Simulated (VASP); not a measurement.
# Cr2FeS4 (Daubreelite) with r2SCAN + rVV10: from relaxation to properties, part 5 of 6

How well does r2SCAN + rVV10 reproduce what experiment finds for Cr2FeS4 (Daubreelite)? The cell is relaxed first, and properties follow on it. The start is a cell from a database of measured crystal structures.

VASP 6.6.1; r2SCAN with rVV10, spin-polarised from a ferromagnetic start; plane waves and PAW (Cr_pv, Fe, S).

Still holding for the runs below: The magnetic state follows from one typed start and may not be the lowest.

So far, moment of the cell, from the last line of the log (μB): step 2 (relaxing cell and atoms (r2SCAN + rVV10)) 20; step 3 (single point with fields (r2SCAN + rVV10)) 20.0. The relaxed cell has a = 9.971 Å (conventional setting).

## (4) Band structure (r2SCAN + rVV10) (continued)

Spin up. Electronic bands along the path, in eV, zero at the Fermi level; v1 is the highest filled band, c1 the lowest empty one:

| point | v4 | v3 | v2 | v1 | c1 | c2 | c3 | c4 |
| --- | --- | --- | --- | --- | --- | --- | --- | --- |
| Γ | -1.60 | -0.42 | -0.42 | -0.42 | 1.22 | 1.22 | 1.22 | 1.23 |
| 0.45 of the way | -1.34 | -1.07 | -0.44 | -0.44 | 1.23 | 1.23 | 1.23 | 1.23 |
| X | -0.90 | -0.90 | -0.73 | -0.73 | 0.85 | 0.85 | 0.93 | 0.93 |
| 0.45 of the way | -0.92 | -0.92 | -0.71 | -0.71 | 0.90 | 0.90 | 1.10 | 1.10 |
| W | -0.94 | -0.94 | -0.70 | -0.70 | 1.03 | 1.03 | 1.23 | 1.23 |
| 0.45 of the way | -0.98 | -0.93 | -0.76 | -0.64 | 1.00 | 1.04 | 1.23 | 1.23 |
| K | -1.01 | -0.93 | -0.82 | -0.62 | 0.97 | 1.04 | 1.21 | 1.24 |
| 0.45 of the way | -1.38 | -1.06 | -0.65 | -0.45 | 1.23 | 1.23 | 1.23 | 1.24 |
| Γ | -1.60 | -0.42 | -0.42 | -0.42 | 1.22 | 1.22 | 1.22 | 1.23 |
| 0.45 of the way | -1.50 | -0.81 | -0.46 | -0.46 | 1.23 | 1.23 | 1.23 | 1.24 |
| L | -1.04 | -1.04 | -0.82 | -0.82 | 1.23 | 1.23 | 1.23 | 1.24 |
| 0.45 of the way | -1.12 | -1.11 | -0.78 | -0.65 | 1.23 | 1.23 | 1.23 | 1.24 |
| U | -1.01 | -0.93 | -0.82 | -0.62 | 0.97 | 1.04 | 1.21 | 1.24 |
| 0.45 of the way | -0.99 | -0.93 | -0.78 | -0.64 | 0.99 | 1.04 | 1.23 | 1.23 |
| W | -0.94 | -0.94 | -0.70 | -0.70 | 1.03 | 1.03 | 1.23 | 1.23 |
| 0.55 of the way | -1.12 | -1.09 | -0.78 | -0.63 | 1.23 | 1.23 | 1.23 | 1.24 |
| L | -1.04 | -1.04 | -0.82 | -0.82 | 1.23 | 1.23 | 1.23 | 1.24 |
| 0.45 of the way | -1.12 | -1.11 | -0.78 | -0.65 | 1.23 | 1.23 | 1.23 | 1.24 |
| K | -1.01 | -0.93 | -0.82 | -0.62 | 0.97 | 1.04 | 1.21 | 1.24 |
| jump to U | -1.01 | -0.93 | -0.82 | -0.62 | 0.97 | 1.04 | 1.21 | 1.24 |
| 0.45 of the way | -0.94 | -0.90 | -0.76 | -0.69 | 0.86 | 0.91 | 1.03 | 1.09 |
| X | -0.90 | -0.90 | -0.73 | -0.73 | 0.85 | 0.85 | 0.93 | 0.93 |

Of the projections kept (Cr, Fe, S), the largest for each band there; the rest of the weight can lie on other orbitals:

| point | v4 | v3 | v2 | v1 | c1 | c2 | c3 | c4 |
| --- | --- | --- | --- | --- | --- | --- | --- | --- |
| Γ | Cr 0.96 | S 0.73 | S 0.73 | S 0.73 | Cr 1.00 | Cr 1.00 | Cr 1.00 | Cr 1.00 |
| X | Cr 0.47 | Cr 0.47 | Cr 0.66 | Cr 0.66 | Cr 0.76 | Cr 0.76 | Cr 0.80 | Cr 0.80 |
| W | Cr 0.58 | Cr 0.58 | Cr 0.62 | Cr 0.62 | Cr 0.76 | Cr 0.76 | Cr 1.00 | Cr 1.00 |
| K | Cr 0.67 | Cr 0.45 | Cr 0.63 | Cr 0.59 | Cr 0.80 | Cr 0.78 | Cr 0.92 | Cr 1.00 |
| Γ | Cr 0.96 | S 0.73 | S 0.73 | S 0.73 | Cr 1.00 | Cr 1.00 | Cr 1.00 | Cr 1.00 |
| L | Cr 0.48 | Cr 0.48 | S 0.54 | S 0.54 | Cr 1.00 | Cr 1.00 | Cr 1.00 | Cr 1.00 |

Spin down. Electronic bands along the path, in eV, zero at the Fermi level; # counts the bands kept:

```
          point    #23    #24    #25    #26    #27    #28   #29   #30
              Γ  -1.60  -1.60  -0.45  -0.45   0.02   0.02  0.99  1.01
0.45 of the way  -1.75  -1.75  -0.26  -0.11  -0.08   0.04  0.96  1.07
              X  -1.88  -1.88  -0.05  -0.05   0.08   0.08  0.78  0.78
0.45 of the way  -1.99  -1.99  -0.03  -0.03   0.08   0.08  0.77  0.77
              W  -2.27  -2.27   0.00   0.00   0.08   0.08  0.76  0.76
0.45 of the way  -2.30  -2.06  -0.03   0.02   0.05   0.12  0.72  0.82
              K  -2.30  -1.92  -0.04   0.02   0.02   0.15  0.69  0.86
0.45 of the way  -1.94  -1.88  -0.05  -0.05  -0.04  -0.01  0.82  1.13
              Γ  -1.60  -1.60  -0.45  -0.45   0.02   0.02  0.99  1.01
0.45 of the way  -1.74  -1.74  -0.20  -0.20  -0.01  -0.01  0.92  1.08
              L  -1.92  -1.92  -0.10  -0.10   0.19   0.19  0.64  1.16
0.45 of the way  -2.14  -1.94  -0.08  -0.05   0.12   0.17  0.66  1.09
              U  -2.30  -1.92  -0.04   0.02   0.02   0.14  0.69  0.86
0.45 of the way  -2.30  -2.02  -0.03   0.02   0.04   0.13  0.71  0.83
              W  -2.27  -2.27   0.00   0.00   0.08   0.08  0.76  0.76
0.55 of the way  -2.12  -1.99  -0.08  -0.04   0.11   0.16  0.66  1.06
              L  -1.92  -1.92  -0.10  -0.10   0.19   0.19  0.64  1.16
0.45 of the way  -2.14  -1.94  -0.08  -0.05   0.12   0.17  0.66  1.09
              K  -2.30  -1.92  -0.04   0.02   0.02   0.15  0.69  0.86
      jump to U  -2.30  -1.92  -0.04   0.02   0.02   0.14  0.69  0.86
0.45 of the way  -2.03  -1.89  -0.04  -0.02   0.06   0.11  0.74  0.81
              X  -1.88  -1.88  -0.05  -0.05   0.08   0.08  0.78  0.78
```

Of the projections kept (Cr, Fe, S), the largest for each band there; the rest of the weight can lie on other orbitals:

```csv
point,#23,#24,#25,#26,#27,#28,#29,#30
Γ,S 0.76,S 0.76,Fe 0.87,Fe 0.87,Fe 0.96,Fe 0.96,Cr 0.85,Fe 0.74
X,S 0.88,S 0.88,Fe 0.90,Fe 0.90,Fe 0.87,Fe 0.87,Fe 0.74,Fe 0.74
W,S 0.70,S 0.70,Fe 0.90,Fe 0.90,Fe 0.84,Fe 0.84,Fe 0.71,Fe 0.71
K,S 0.78,S 0.80,Fe 0.90,Fe 0.86,Fe 0.88,Fe 0.84,Fe 0.69,Fe 0.76
Γ,S 0.76,S 0.76,Fe 0.87,Fe 0.87,Fe 0.96,Fe 0.96,Cr 0.85,Fe 0.74
L,S 0.67,S 0.67,Fe 0.90,Fe 0.90,Fe 0.81,Fe 0.81,Fe 0.68,Fe 0.88
```

There is no gap at this level.

Spin up: On this path the gap is indirect, 1.27 eV, with the valence top between K and Γ and the conduction bottom between U and X. The least direct gap is 1.55 eV. Spin down: of the bands kept, 4 cross the Fermi level on this path.

## (5) Density of states (r2SCAN + rVV10)

Here the states are counted by energy and projected on the atoms. The mesh is finer than in the run before.

Input file INCAR:

```
SYSTEM = Cr2FeS4
PREC = Accurate
ENCUT = 400
EDIFF = 1E-06
NELM = 100
ISMEAR = -5
SIGMA = 0.05
LREAL = .FALSE.
ALGO = Normal
METAGGA = R2SCAN
LUSE_VDW = .TRUE.
IVDW_NL = 2
BPARAM = 11.95
CPARAM = 0.0093
LASPH = .TRUE.
NBANDS = 106
ISPIN = 2
MAGMOM = 3.079 3.079 3.079 3.079 3.404 3.404 -0.033 -0.033 -0.033 -0.033 -0.033 -0.033 -0.033 -0.033
LMAXMIX = 4
LORBIT = 11
LWAVE = .FALSE.
LCHARG = .FALSE.
KPAR = 8
NEDOS = 2001
```

Input file POSCAR:

```
Cr2FeS4
1.0
    0.0000000000      4.9853606651      4.9853606651
    4.9853606651      0.0000000000      4.9853606651
    4.9853606651      4.9853606651      0.0000000000
Cr Fe S
4 2 8
Direct
    0.1250000000      0.1250000000      0.1250000000
    0.6250000000      0.1250000000      0.1250000000
    0.1250000000      0.1250000000      0.6250000000
    0.1250000000      0.6250000000      0.1250000000
    0.7500000000      0.7500000000      0.7500000000
    0.5000000000      0.5000000000      0.5000000000
    0.8835634146      0.8835634146      0.8835634146
    0.9006902439      0.3664365854      0.3664365854
    0.8835634146      0.8835634146      0.3493097561
    0.3664365854      0.9006902439      0.3664365854
    0.3493097561      0.8835634146      0.8835634146
    0.3664365854      0.3664365854      0.3664365854
    0.8835634146      0.3493097561      0.8835634146
    0.3664365854      0.3664365854      0.9006902439
```

Input file KPOINTS:

```
Automatic mesh
0
Gamma
5 5 5
0 0 0
```

The projector-augmented-wave data sets are Cr_pv, Fe and S (PBE family, release 64).

Launch:

```
$ mpirun -np 8 vasp_std
```

The log of the run:

```text
[... set-up lines as in an earlier step ...]
 entering main loop
       N       E                     dE             d eps       ncg     rms          rms(c)
Total rVV10 correction in eV:      2.5417767   121.6274641
Total rVV10 correction in eV:      2.5417767   121.6274641
Total rVV10 correction in eV:      2.5417767   121.6274641
Total rVV10 correction in eV:      2.5417767   121.6274641
Total rVV10 correction in eV:      2.5417767   121.6274641
Total rVV10 correction in eV:      2.5417767   121.6274641
Total rVV10 correction in eV:      2.5417767   121.6274641
Total rVV10 correction in eV:      2.5417767   121.6274641
DAV:   1     0.102753453332E+04    0.10275E+04   -0.44673E+04  4576   0.905E+02
DAV:   2    -0.730730369253E+02   -0.11006E+04   -0.10096E+04  4306   0.295E+02
DAV:   3    -0.190727746291E+03   -0.11765E+03   -0.11028E+03  4812   0.106E+02
DAV:   4    -0.195789311764E+03   -0.50616E+01   -0.49756E+01  5248   0.232E+01
DAV:   5    -0.196032679054E+03   -0.24337E+00   -0.24038E+00  6536   0.500E+00    0.391E+01
Total rVV10 correction in eV:      2.4804224   121.6274587
Total rVV10 correction in eV:      2.4804224   121.6274587
Total rVV10 correction in eV:      2.4804224   121.6274587
Total rVV10 correction in eV:      2.4804224   121.6274587
Total rVV10 correction in eV:      2.4804224   121.6274587
Total rVV10 correction in eV:      2.4804224   121.6274587
Total rVV10 correction in eV:      2.4804224   121.6274587
Total rVV10 correction in eV:      2.4804224   121.6274587
DAV:   6    -0.193734876906E+03    0.22978E+01   -0.10825E+02  5912   0.879E+01    0.968E+01
Total rVV10 correction in eV:      2.5113962   121.6274585
Total rVV10 correction in eV:      2.5113962   121.6274585
Total rVV10 correction in eV:      2.5113962   121.6274585
Total rVV10 correction in eV:      2.5113962   121.6274585
Total rVV10 correction in eV:      2.5113962   121.6274585
Total rVV10 correction in eV:      2.5113962   121.6274585
Total rVV10 correction in eV:      2.5113962   121.6274585
Total rVV10 correction in eV:      2.5113962   121.6274585
DAV:   7    -0.161870799943E+03    0.31864E+02   -0.68460E+01  5706   0.705E+01    0.298E+01
Total rVV10 correction in eV:      2.5305534   121.6274586
Total rVV10 correction in eV:      2.5305534   121.6274586
Total rVV10 correction in eV:      2.5305534   121.6274586
Total rVV10 correction in eV:      2.5305534   121.6274586
Total rVV10 correction in eV:      2.5305534   121.6274586
Total rVV10 correction in eV:      2.5305534   121.6274586
Total rVV10 correction in eV:      2.5305534   121.6274586
Total rVV10 correction in eV:      2.5305534   121.6274586
DAV:   8    -0.162402891931E+03   -0.53209E+00   -0.12518E+01  6122   0.285E+01    0.166E+01
Total rVV10 correction in eV:      2.5580852   121.6274584
Total rVV10 correction in eV:      2.5580852   121.6274584
Total rVV10 correction in eV:      2.5580852   121.6274584
Total rVV10 correction in eV:      2.5580852   121.6274584
Total rVV10 correction in eV:      2.5580852   121.6274584
Total rVV10 correction in eV:      2.5580852   121.6274584
Total rVV10 correction in eV:      2.5580852   121.6274584
Total rVV10 correction in eV:      2.5580852   121.6274584
DAV:   9    -0.162612518922E+03   -0.20963E+00   -0.44569E+00  6050   0.167E+01    0.102E+01
Total rVV10 correction in eV:      2.5834148   121.6274587
Total rVV10 correction in eV:      2.5834148   121.6274587
Total rVV10 correction in eV:      2.5834148   121.6274587
Total rVV10 correction in eV:      2.5834148   121.6274587
Total rVV10 correction in eV:      2.5834148   121.6274587
Total rVV10 correction in eV:      2.5834148   121.6274587
Total rVV10 correction in eV:      2.5834148   121.6274587
Total rVV10 correction in eV:      2.5834148   121.6274587
DAV:  10    -0.162771984514E+03   -0.15947E+00   -0.44003E-01  5596   0.262E+00    0.449E+00
Total rVV10 correction in eV:      2.6055252   121.6274587
Total rVV10 correction in eV:      2.6055252   121.6274587
Total rVV10 correction in eV:      2.6055252   121.6274587
Total rVV10 correction in eV:      2.6055252   121.6274587
Total rVV10 correction in eV:      2.6055252   121.6274587
Total rVV10 correction in eV:      2.6055252   121.6274587
Total rVV10 correction in eV:      2.6055252   121.6274587
Total rVV10 correction in eV:      2.6055252   121.6274587
DAV:  11    -0.162798601185E+03   -0.26617E-01   -0.11826E-01  6260   0.225E+00    0.169E+00
Total rVV10 correction in eV:      2.6085863   121.6274587
Total rVV10 correction in eV:      2.6085863   121.6274587
Total rVV10 correction in eV:      2.6085863   121.6274587
Total rVV10 correction in eV:      2.6085863   121.6274587
Total rVV10 correction in eV:      2.6085863   121.6274587
Total rVV10 correction in eV:      2.6085863   121.6274587
Total rVV10 correction in eV:      2.6085863   121.6274587
Total rVV10 correction in eV:      2.6085863   121.6274587
DAV:  12    -0.162805926353E+03   -0.73252E-02   -0.26716E-02  5886   0.610E-01    0.851E-01
Total rVV10 correction in eV:      2.6101473   121.6274587
Total rVV10 correction in eV:      2.6101473   121.6274587
Total rVV10 correction in eV:      2.6101473   121.6274587
Total rVV10 correction in eV:      2.6101473   121.6274587
Total rVV10 correction in eV:      2.6101473   121.6274587
Total rVV10 correction in eV:      2.6101473   121.6274587
Total rVV10 correction in eV:      2.6101473   121.6274587
Total rVV10 correction in eV:      2.6101473   121.6274587
DAV:  13    -0.162807305584E+03   -0.13792E-02   -0.33226E-03  5556   0.324E-01    0.598E-01
Total rVV10 correction in eV:      2.6104380   121.6274587
Total rVV10 correction in eV:      2.6104380   121.6274587
Total rVV10 correction in eV:      2.6104380   121.6274587
Total rVV10 correction in eV:      2.6104380   121.6274587
Total rVV10 correction in eV:      2.6104380   121.6274587
Total rVV10 correction in eV:      2.6104380   121.6274587
Total rVV10 correction in eV:      2.6104380   121.6274587
Total rVV10 correction in eV:      2.6104380   121.6274587
DAV:  14    -0.162807397656E+03   -0.92072E-04   -0.45840E-04  5726   0.145E-01    0.363E-01
Total rVV10 correction in eV:      2.6108078   121.6274587
Total rVV10 correction in eV:      2.6108078   121.6274587
Total rVV10 correction in eV:      2.6108078   121.6274587
Total rVV10 correction in eV:      2.6108078   121.6274587
Total rVV10 correction in eV:      2.6108078   121.6274587
Total rVV10 correction in eV:      2.6108078   121.6274587
Total rVV10 correction in eV:      2.6108078   121.6274587
Total rVV10 correction in eV:      2.6108078   121.6274587
DAV:  15    -0.162807212180E+03    0.18548E-03   -0.24842E-04  5960   0.807E-02    0.888E-02
Total rVV10 correction in eV:      2.6110999   121.6274587
Total rVV10 correction in eV:      2.6110999   121.6274587
Total rVV10 correction in eV:      2.6110999   121.6274587
Total rVV10 correction in eV:      2.6110999   121.6274587
Total rVV10 correction in eV:      2.6110999   121.6274587
Total rVV10 correction in eV:      2.6110999   121.6274587
Total rVV10 correction in eV:      2.6110999   121.6274587
Total rVV10 correction in eV:      2.6110999   121.6274587
DAV:  16    -0.162807155391E+03    0.56789E-04   -0.65794E-05  5566   0.418E-02    0.576E-02
Total rVV10 correction in eV:      2.6112251   121.6274587
Total rVV10 correction in eV:      2.6112251   121.6274587
Total rVV10 correction in eV:      2.6112251   121.6274587
Total rVV10 correction in eV:      2.6112251   121.6274587
Total rVV10 correction in eV:      2.6112251   121.6274587
Total rVV10 correction in eV:      2.6112251   121.6274587
Total rVV10 correction in eV:      2.6112251   121.6274587
Total rVV10 correction in eV:      2.6112251   121.6274587
DAV:  17    -0.162807246230E+03   -0.90839E-04   -0.21800E-05  5808   0.326E-02    0.213E-02
Total rVV10 correction in eV:      2.6113421   121.6274587
Total rVV10 correction in eV:      2.6113421   121.6274587
Total rVV10 correction in eV:      2.6113421   121.6274587
Total rVV10 correction in eV:      2.6113421   121.6274587
Total rVV10 correction in eV:      2.6113421   121.6274587
Total rVV10 correction in eV:      2.6113421   121.6274587
Total rVV10 correction in eV:      2.6113421   121.6274587
Total rVV10 correction in eV:      2.6113421   121.6274587
DAV:  18    -0.162807235665E+03    0.10565E-04   -0.57427E-06  5624   0.112E-02    0.813E-03
Total rVV10 correction in eV:      2.6113447   121.6274587
Total rVV10 correction in eV:      2.6113447   121.6274587
Total rVV10 correction in eV:      2.6113447   121.6274587
Total rVV10 correction in eV:      2.6113447   121.6274587
Total rVV10 correction in eV:      2.6113447   121.6274587
Total rVV10 correction in eV:      2.6113447   121.6274587
Total rVV10 correction in eV:      2.6113447   121.6274587
Total rVV10 correction in eV:      2.6113447   121.6274587
DAV:  19    -0.162807246170E+03   -0.10505E-04   -0.10703E-06  2920   0.497E-03    0.424E-03
Total rVV10 correction in eV:      2.6113400   121.6274587
Total rVV10 correction in eV:      2.6113400   121.6274587
Total rVV10 correction in eV:      2.6113400   121.6274587
Total rVV10 correction in eV:      2.6113400   121.6274587
Total rVV10 correction in eV:      2.6113400   121.6274587
Total rVV10 correction in eV:      2.6113400   121.6274587
Total rVV10 correction in eV:      2.6113400   121.6274587
Total rVV10 correction in eV:      2.6113400   121.6274587
DAV:  20    -0.162807247167E+03   -0.99706E-06   -0.13044E-07  2656   0.179E-03
Total rVV10 correction in eV:      2.6113278   121.6274587
Total rVV10 correction in eV:      2.6113278   121.6274587
Total rVV10 correction in eV:      2.6113278   121.6274587
Total rVV10 correction in eV:      2.6113278   121.6274587
Total rVV10 correction in eV:      2.6113278   121.6274587
Total rVV10 correction in eV:      2.6113278   121.6274587
Total rVV10 correction in eV:      2.6113278   121.6274587
Total rVV10 correction in eV:      2.6113278   121.6274587
Total rVV10 correction in eV:      2.6113372   121.6274587
Total rVV10 correction in eV:      2.6113372   121.6274587
Total rVV10 correction in eV:      2.6113372   121.6274587
Total rVV10 correction in eV:      2.6113372   121.6274587
Total rVV10 correction in eV:      2.6113372   121.6274587
Total rVV10 correction in eV:      2.6113372   121.6274587
Total rVV10 correction in eV:      2.6113372   121.6274587
Total rVV10 correction in eV:      2.6113372   121.6274587
   1 F= -.16280725E+03 E0= -.16280725E+03  d E =0.000000E+00  mag=    20.0000
 -----------------------------------------------------------------------------
|                                                                             |
|           W    W    AA    RRRRR   N    N  II  N    N   GGGG   !!!           |
|           W    W   A  A   R    R  NN   N  II  NN   N  G    G  !!!           |
|           W    W  A    A  R    R  N N  N  II  N N  N  G       !!!           |
|           W WW W  AAAAAA  RRRRR   N  N N  II  N  N N  G  GGG   !            |
|           WW  WW  A    A  R   R   N   NN  II  N   NN  G    G                |
|           W    W  A    A  R    R  N    N  II  N    N   GGGG   !!!           |
|                                                                             |
|     Tetrahedron method does not include variations of the Fermi             |
|     occupations, so forces and stress will be inaccurate. We suggest        |
|     using a different smearing scheme ISMEAR = 1 or 2 for metals in         |
|     relaxations.                                                            |
|                                                                             |
 -----------------------------------------------------------------------------
```

Elapsed: 5.7 min, on 8 MPI ranks of AMD EPYC 9R45, shared host; peak memory 7.9 GiB.

[end of part 5 of 6]

[Lines on the potential files, build, host, timing and source positions are cut from VASP's logs without a mark.]

[Logs are printed without paths, hosts, clocks, repeated set-up lines and the standing remarks that a program may print on its own settings, such as how far it seeks lower states.]

[Hosts, paths, dates, database ids (printed as entryN), source tags and the programs' standing remarks are cut or masked in the printed files.]

[A measured line is paired with the nearest computed mode of its activity, which favours agreement.]

[In band tables of VASP the shares of atoms and orbitals are scaled to a sum of 1 inside the atoms' spheres.]
